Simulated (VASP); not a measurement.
# Ca2Ta2O6F (Fd-3m) in VASP: electric field gradients with r2SCAN

Aim: the electric field gradients of Ca2Ta2O6F with r2SCAN.

All numbers are computed with VASP 6.6.1; they aren't measurements. Logs are shortened: lines on timing, memory, paths and dates and some standing lists are left out, and cuts for length are marked.

## 1. The cell of the first run

Symmetry: Fd-3m, No. 227, cubic system. Conventional cell: a = 10.404 Å, b = 10.404 Å, c = 10.404 Å, α = 90.00°, β = 90.00°, γ = 90.00°. Within 3.0 Å of Ca (site symmetry -3m) lie 2 F at 2.25 Å and 6 O at 2.52 Å. Ta (site symmetry -3m) has 6 O at 2.04 Å within 2.7 Å. Within 2.7 Å of O (site symmetry 2mm) lie 2 Ta at 2.04 Å and 2 Ca at 2.52 Å and 4 O at 2.67 Å. Within 3.0 Å of F (site symmetry -43m) lie 4 Ca at 2.25 Å.

## 2. Electric field gradients, r2SCAN

The input, POSCAR:

```
Ca2Ta2O6F
1.0
    0.0000000000      5.2020400000      5.2020400000
    5.2020400000      0.0000000000      5.2020400000
    5.2020400000      5.2020400000      0.0000000000
Ca Ta O F
4 4 12 2
Direct
    0.1250000000      0.1250000000      0.6250000000
    0.1250000000      0.6250000000      0.1250000000
    0.6250000000      0.1250000000      0.1250000000
    0.1250000000      0.1250000000      0.1250000000
    0.6250000000      0.6250000000      0.1250000000
    0.6250000000      0.1250000000      0.6250000000
    0.1250000000      0.6250000000      0.6250000000
    0.6250000000      0.6250000000      0.6250000000
    0.2901520000      0.2901520000      0.7098480000
    0.7098480000      0.7098480000      0.2901520000
    0.9598480000      0.5401520000      0.5401520000
    0.7098480000      0.2901520000      0.2901520000
    0.5401520000      0.9598480000      0.5401520000
    0.5401520000      0.5401520000      0.9598480000
    0.2901520000      0.7098480000      0.7098480000
    0.9598480000      0.5401520000      0.9598480000
    0.5401520000      0.9598480000      0.9598480000
    0.7098480000      0.2901520000      0.7098480000
    0.2901520000      0.7098480000      0.2901520000
    0.9598480000      0.9598480000      0.5401520000
    0.2500000000      0.2500000000      0.2500000000
    0.0000000000      0.0000000000      0.0000000000
```

The input, INCAR.step1:

```
SYSTEM = Ca2Ta2O6F
PREC = Accurate
ENCUT = 520
ISMEAR = -1
SIGMA = 0.05
LREAL = Auto
LASPH = .TRUE.
NELM = 100
NBANDS = 102
GGA = PE
ALGO = Normal
EDIFF = 1E-4
LWAVE = .TRUE.
LCHARG = .FALSE.
```

The input, INCAR.step2:

```
SYSTEM = Ca2Ta2O6F
PREC = Accurate
ENCUT = 520
EDIFF = 1E-8
ISMEAR = -1
SIGMA = 0.05
LREAL = Auto
LASPH = .TRUE.
NELM = 100
ALGO = Normal
ISIF = 2
LWAVE = .FALSE.
LCHARG = .FALSE.
METAGGA = R2SCAN
LMIXTAU = .TRUE.
LEFG = .TRUE.
NBANDS = 102
ISTART = 1
```

The input, KPOINTS:

```
Automatic mesh
0
G
  6 6 6
  0 0 0
```

Potentials or basis: VASP PAW PBE potentials, release 64 (Ca_sv, Ta_pv, O, F).

Launch:

```console
> cat potpaw_PBE.64/Ca_sv/POTCAR potpaw_PBE.64/Ta_pv/POTCAR potpaw_PBE.64/O/POTCAR potpaw_PBE.64/F/POTCAR > POTCAR
> cp INCAR.step1 INCAR
> mpirun -np 1 vasp_std > vasp.out
> cp INCAR.step2 INCAR
> mpirun -np 1 vasp_std > vasp.out
```

OUTCAR:

```text
SYSTEM = Ca2Ta2O6F
   PREC = Accurate
   ENCUT = 520
   EDIFF = 1E-8
   ISMEAR = -1
   LREAL = Auto
   LASPH = .TRUE.
   NELM = 100
   ISIF = 2
   METAGGA = R2SCAN
   ISTART = 1

 ion  position               nearest neighbor table
   1  0.125  0.125  0.625-  21 2.25  22 2.25   9 2.52  20 2.52  18 2.52  11 2.52  13 2.52  15 2.52

   2  0.125  0.625  0.125-  21 2.25  22 2.25  16 2.52  19 2.52  10 2.52  11 2.52  14 2.52  15 2.52

   3  0.625  0.125  0.125-  21 2.25  22 2.25  12 2.52  17 2.52  10 2.52  18 2.52  13 2.52  14 2.52
[... 7 lines left out ...]
   9  0.290  0.290  0.710-   6 2.04   7 2.04   1 2.52   4 2.52
  10  0.710  0.710  0.290-   5 2.04   8 2.04   2 2.52   3 2.52
  11  0.960  0.540  0.540-   7 2.04   8 2.04   1 2.52   2 2.52
  12  0.710  0.290  0.290-   5 2.04   6 2.04   3 2.52   4 2.52
  13  0.540  0.960  0.540-   6 2.04   8 2.04   1 2.52   3 2.52
  14  0.540  0.540  0.960-   5 2.04   8 2.04   2 2.52   3 2.52
  15  0.290  0.710  0.710-   7 2.04   8 2.04   1 2.52   2 2.52
  16  0.960  0.540  0.960-   5 2.04   7 2.04   2 2.52   4 2.52
  17  0.540  0.960  0.960-   5 2.04   6 2.04   3 2.52   4 2.52
  18  0.710  0.290  0.710-   6 2.04   8 2.04   1 2.52   3 2.52
  19  0.290  0.710  0.290-   5 2.04   7 2.04   2 2.52   4 2.52
  20  0.960  0.960  0.540-   6 2.04   7 2.04   1 2.52   4 2.52
  21  0.250  0.250  0.250-   1 2.25   2 2.25   3 2.25   4 2.25
  22  0.000  0.000  0.000-   1 2.25   2 2.25   3 2.25   4 2.25

  LATTYP: Found a face centered cubic cell.
 ALAT       =    10.4040800000

  Lattice vectors:

 A1 = (   0.0000000000,   5.2020400000,   5.2020400000)
 A2 = (   5.2020400000,   0.0000000000,   5.2020400000)
 A3 = (   5.2020400000,   5.2020400000,   0.0000000000)

Analysis of symmetry for initial positions (statically):
=====================================================================
 Subroutine PRICEL returns:
 Original cell was already a primitive cell.

 Routine SETGRP: Setting up the symmetry group for a
 face centered cubic supercell.

 Subroutine GETGRP returns: Found 48 space group operations
 (whereof 24 operations were pure point group operations)
 out of a pool of 48 trial point group operations.

[... 1799 lines left out ...]
     97       8.6182      0.00000
 [bands above 97 left out]

------------------------ aborting loop because EDIFF is reached ----------------------------------------

  FORCE on cell =-STRESS in cart. coord.  units (eV):
  Direction    XX          YY          ZZ          XY          YZ          ZX
  --------------------------------------------------------------------------------------
  -------------------------------------------------------------------------------------
  Total       -7.4079126     -7.4079126     -7.4079126     -0.0000000     -0.0000000      0.0000000
  in kB      -42.1556100    -42.1556100    -42.1556100     -0.0000000     -0.0000000      0.0000000
  external PRESSURE =     -42.1556100 kB  Pullay stress =       0.0000000 kB

 VOLUME and BASIS-vectors are now :
 -----------------------------------------------------------------------------
  energy-cutoff  :      520.00
  volume of cell :      281.55
      direct lattice vectors                 reciprocal lattice vectors
     0.000000000  5.202040000  5.202040000    -0.096116139  0.096116139  0.096116139
     5.202040000  0.000000000  5.202040000     0.096116139 -0.096116139  0.096116139
     5.202040000  5.202040000  0.000000000     0.096116139  0.096116139 -0.096116139

 POSITION                                       TOTAL-FORCE (eV/Angst)
 -----------------------------------------------------------------------------------
      3.90153      3.90153      1.30051        -0.000000     -0.000000     -0.000000
      3.90153      1.30051      3.90153        -0.000000     -0.000000     -0.000000
      1.30051      3.90153      3.90153        -0.000000     -0.000000     -0.000000
      1.30051      1.30051      1.30051        -0.000000     -0.000000     -0.000000
      3.90153      3.90153      6.50255        -0.000000     -0.000000     -0.000000
      3.90153      6.50255      3.90153        -0.000000     -0.000000     -0.000000
[... 14 lines left out ...]
      2.60102      2.60102      2.60102        -0.000000     -0.000000     -0.000000
      0.00000      0.00000      0.00000        -0.000000     -0.000000     -0.000000
 -----------------------------------------------------------------------------------
    total drift:                               -0.000000     -0.000000     -0.000000

  FREE ENERGIE OF THE ION-ELECTRON SYSTEM (eV)
  ---------------------------------------------------
  free  energy   TOTEN  =      -372.9480818705 eV

  energy  without entropy=     -372.9053943132  energy(sigma->0) =     -372.92673809

 Electric field gradients (V/A^2)
---------------------------------------------------------------------
 ion       V_xx      V_yy      V_zz      V_xy      V_xz      V_yz
---------------------------------------------------------------------
   1      -0.000    -0.000     0.000    -4.790     4.791     4.791
   2      -0.000     0.000    -0.000     4.791    -4.790     4.791
   3       0.000    -0.000    -0.000     4.791     4.791    -4.790
   4       0.000    -0.000    -0.000    -4.791    -4.791    -4.791
   5       0.000     0.000    -0.000    99.890   -99.891   -99.891
   6       0.000    -0.000     0.000   -99.891    99.890   -99.891
[... 14 lines left out ...]
  21       0.000    -0.000     0.000     0.003     0.003     0.003
  22       0.000     0.000     0.000     0.003     0.003     0.003
---------------------------------------------------------------------

 Electric field gradients after diagonalization (V/A^2)
 (convention: |V_zz| > |V_xx| > |V_yy|)
----------------------------------------------------------------------
 ion       V_xx      V_yy      V_zz     asymmetry (V_yy - V_xx)/ V_zz
----------------------------------------------------------------------
   1       4.791     4.790    -9.581       0.000
   2       4.791     4.790    -9.581       0.000
   3       4.791     4.790    -9.581       0.000
   4       4.791     4.791    -9.581       0.000
   5     -99.891   -99.890   199.781       0.000
   6     -99.891   -99.890   199.781       0.000
[... 14 lines left out ...]
  21      -0.003    -0.003     0.006       0.000
  22      -0.003    -0.003     0.006       0.000
----------------------------------------------------------------------

           NMR quadrupolar parameters

 Cq : quadrupolar parameter    Cq=e*Q*V_zz/h
 eta: asymmetry parameters     (V_yy - V_xx)/ V_zz
 Q  : nuclear electric quadrupole moment in mb (millibarn)
----------------------------------------------------------------------
 ion       Cq(MHz)       eta       Q (mb)
----------------------------------------------------------------------
   1      -0.023       0.000       1.000
   2      -0.023       0.000       1.000
   3      -0.023       0.000       1.000
   4      -0.023       0.000       1.000
   5       0.483       0.000       1.000
   6       0.483       0.000       1.000
[... 14 lines left out ...]
  21       0.000       0.000       1.000
  22       0.000       0.000       1.000
----------------------------------------------------------------------
```

OSZICAR.step1:

```text
N       E                     dE             d eps       ncg     rms          rms(c)
DAV:   1     0.187998036877E+04    0.18800E+04   -0.91758E+04  3264   0.171E+03
DAV:   2    -0.423130934853E+02   -0.19223E+04   -0.18763E+04  3952   0.503E+02
DAV:   3    -0.212273212991E+03   -0.16996E+03   -0.16872E+03  3822   0.153E+02
DAV:   4    -0.219292940704E+03   -0.70197E+01   -0.69254E+01  4904   0.275E+01
DAV:   5    -0.219704023026E+03   -0.41108E+00   -0.40885E+00  5280   0.452E+00    0.601E+01
DAV:   6    -0.184684286336E+03    0.35020E+02   -0.19369E+02  4184   0.472E+01    0.232E+01
DAV:   7    -0.184939507438E+03   -0.25522E+00   -0.14597E+01  3928   0.123E+01    0.145E+01
DAV:   8    -0.184924194667E+03    0.15313E-01   -0.16669E+00  4072   0.496E+00    0.226E+00
DAV:   9    -0.184884428218E+03    0.39766E-01   -0.24109E-01  4128   0.172E+00    0.476E-01
DAV:  10    -0.184888181871E+03   -0.37537E-02   -0.74490E-02  4686   0.107E+00    0.341E-01
DAV:  11    -0.184888829892E+03   -0.64802E-03   -0.10696E-02  4232   0.394E-01    0.145E-01
DAV:  12    -0.184890290154E+03   -0.14603E-02   -0.52417E-03  3768   0.240E-01    0.142E-01
DAV:  13    -0.184890070597E+03    0.21956E-03   -0.12413E-03  3512   0.135E-01    0.461E-02
DAV:  14    -0.184890104296E+03   -0.33699E-04   -0.32207E-04  2654   0.626E-02
   1 F= -.18489010E+03 E0= -.18486500E+03  d E =-.502118E-01
```

Wall time 59 min (1 thread of Intel Xeon Platinum 8488C (Sapphire Rapids), shared host); peak memory 0.66 GiB.

What came out:

```
Free energy            : -372.9481 eV
Pressure               : -4.2 GPa
Largest force          : 0.204 eV/Å
Band gap on the k mesh : zero (band 85 reaches 5.98 eV, above the bottom of band 86 at 5.95 eV)
```

Forces on the atoms (eV/Å):
```
Ca   0.000  0.000  0.000
Ca   0.000  0.000  0.000
Ca   0.000  0.000  0.000
Ca   0.000  0.000  0.000
Ta   0.000  0.000  0.000
Ta   0.000  0.000  0.000
Ta   0.000  0.000  0.000
Ta   0.000  0.000  0.000
O    0.000  0.000  0.204
O    0.000  0.000 -0.204
O    0.204  0.000  0.000
O    0.204  0.000  0.000
O    0.000  0.204  0.000
O    0.000  0.000  0.204
O   -0.204  0.000  0.000
O    0.000 -0.204  0.000
O   -0.204  0.000  0.000
O    0.000 -0.204  0.000
O    0.000  0.204  0.000
O    0.000  0.000 -0.204
F    0.000  0.000  0.000
F    0.000  0.000  0.000
```

Levels at points of the mesh, in eV from the Fermi level:
```
           k point  band 83  band 84  band 85  band 86  band 87  band 88
(0.00, 0.00, 0.00)    -4.32    -4.32    -0.68     0.00     0.00     0.34
(0.50, 0.00, 0.00)    -4.49    -4.49    -0.22     0.27     0.30     0.30
(0.50, 0.50, 0.00)    -4.10    -4.10    -0.01    -0.01     0.62     0.62
```

Electric field gradients, principal values (V/Å²):
| atom | least | middle | greatest (by size) |
| --- | --- | --- | --- |
| 1 Ca | 4.790 | 4.791 | -9.581 |
| 2 Ca | 4.790 | 4.791 | -9.581 |
| 3 Ca | 4.790 | 4.791 | -9.581 |
| 4 Ca | 4.791 | 4.791 | -9.581 |
| 5 Ta | -99.890 | -99.891 | 199.781 |
| 6 Ta | -99.890 | -99.891 | 199.781 |
| 7 Ta | -99.890 | -99.891 | 199.781 |
| 8 Ta | -99.890 | -99.890 | 199.780 |
| 9 O | -0.808 | -9.075 | 9.883 |
| 10 O | -0.808 | -9.077 | 9.884 |
| 11 O | -0.808 | -9.077 | 9.884 |
| 12 O | -0.808 | -9.075 | 9.883 |
| 13 O | -0.808 | -9.077 | 9.884 |
| 14 O | -0.808 | -9.077 | 9.884 |
| 15 O | -0.808 | -9.077 | 9.884 |
| 16 O | -0.808 | -9.075 | 9.883 |
| 17 O | -0.808 | -9.075 | 9.883 |
| 18 O | -0.808 | -9.077 | 9.884 |
| 19 O | -0.808 | -9.075 | 9.883 |
| 20 O | -0.808 | -9.075 | 9.883 |
| 21 F | -0.003 | -0.003 | 0.006 |
| 22 F | -0.003 | -0.003 | 0.006 |

Caveat: without QUAD_EFG the Cq values of the log hold for a quadrupole moment of 1 mb, not for the nuclei; the PAW data sets were made with another functional, which shifts forces and pressure a little; spin-orbit coupling is left out, which moves the levels of the heavy elements.
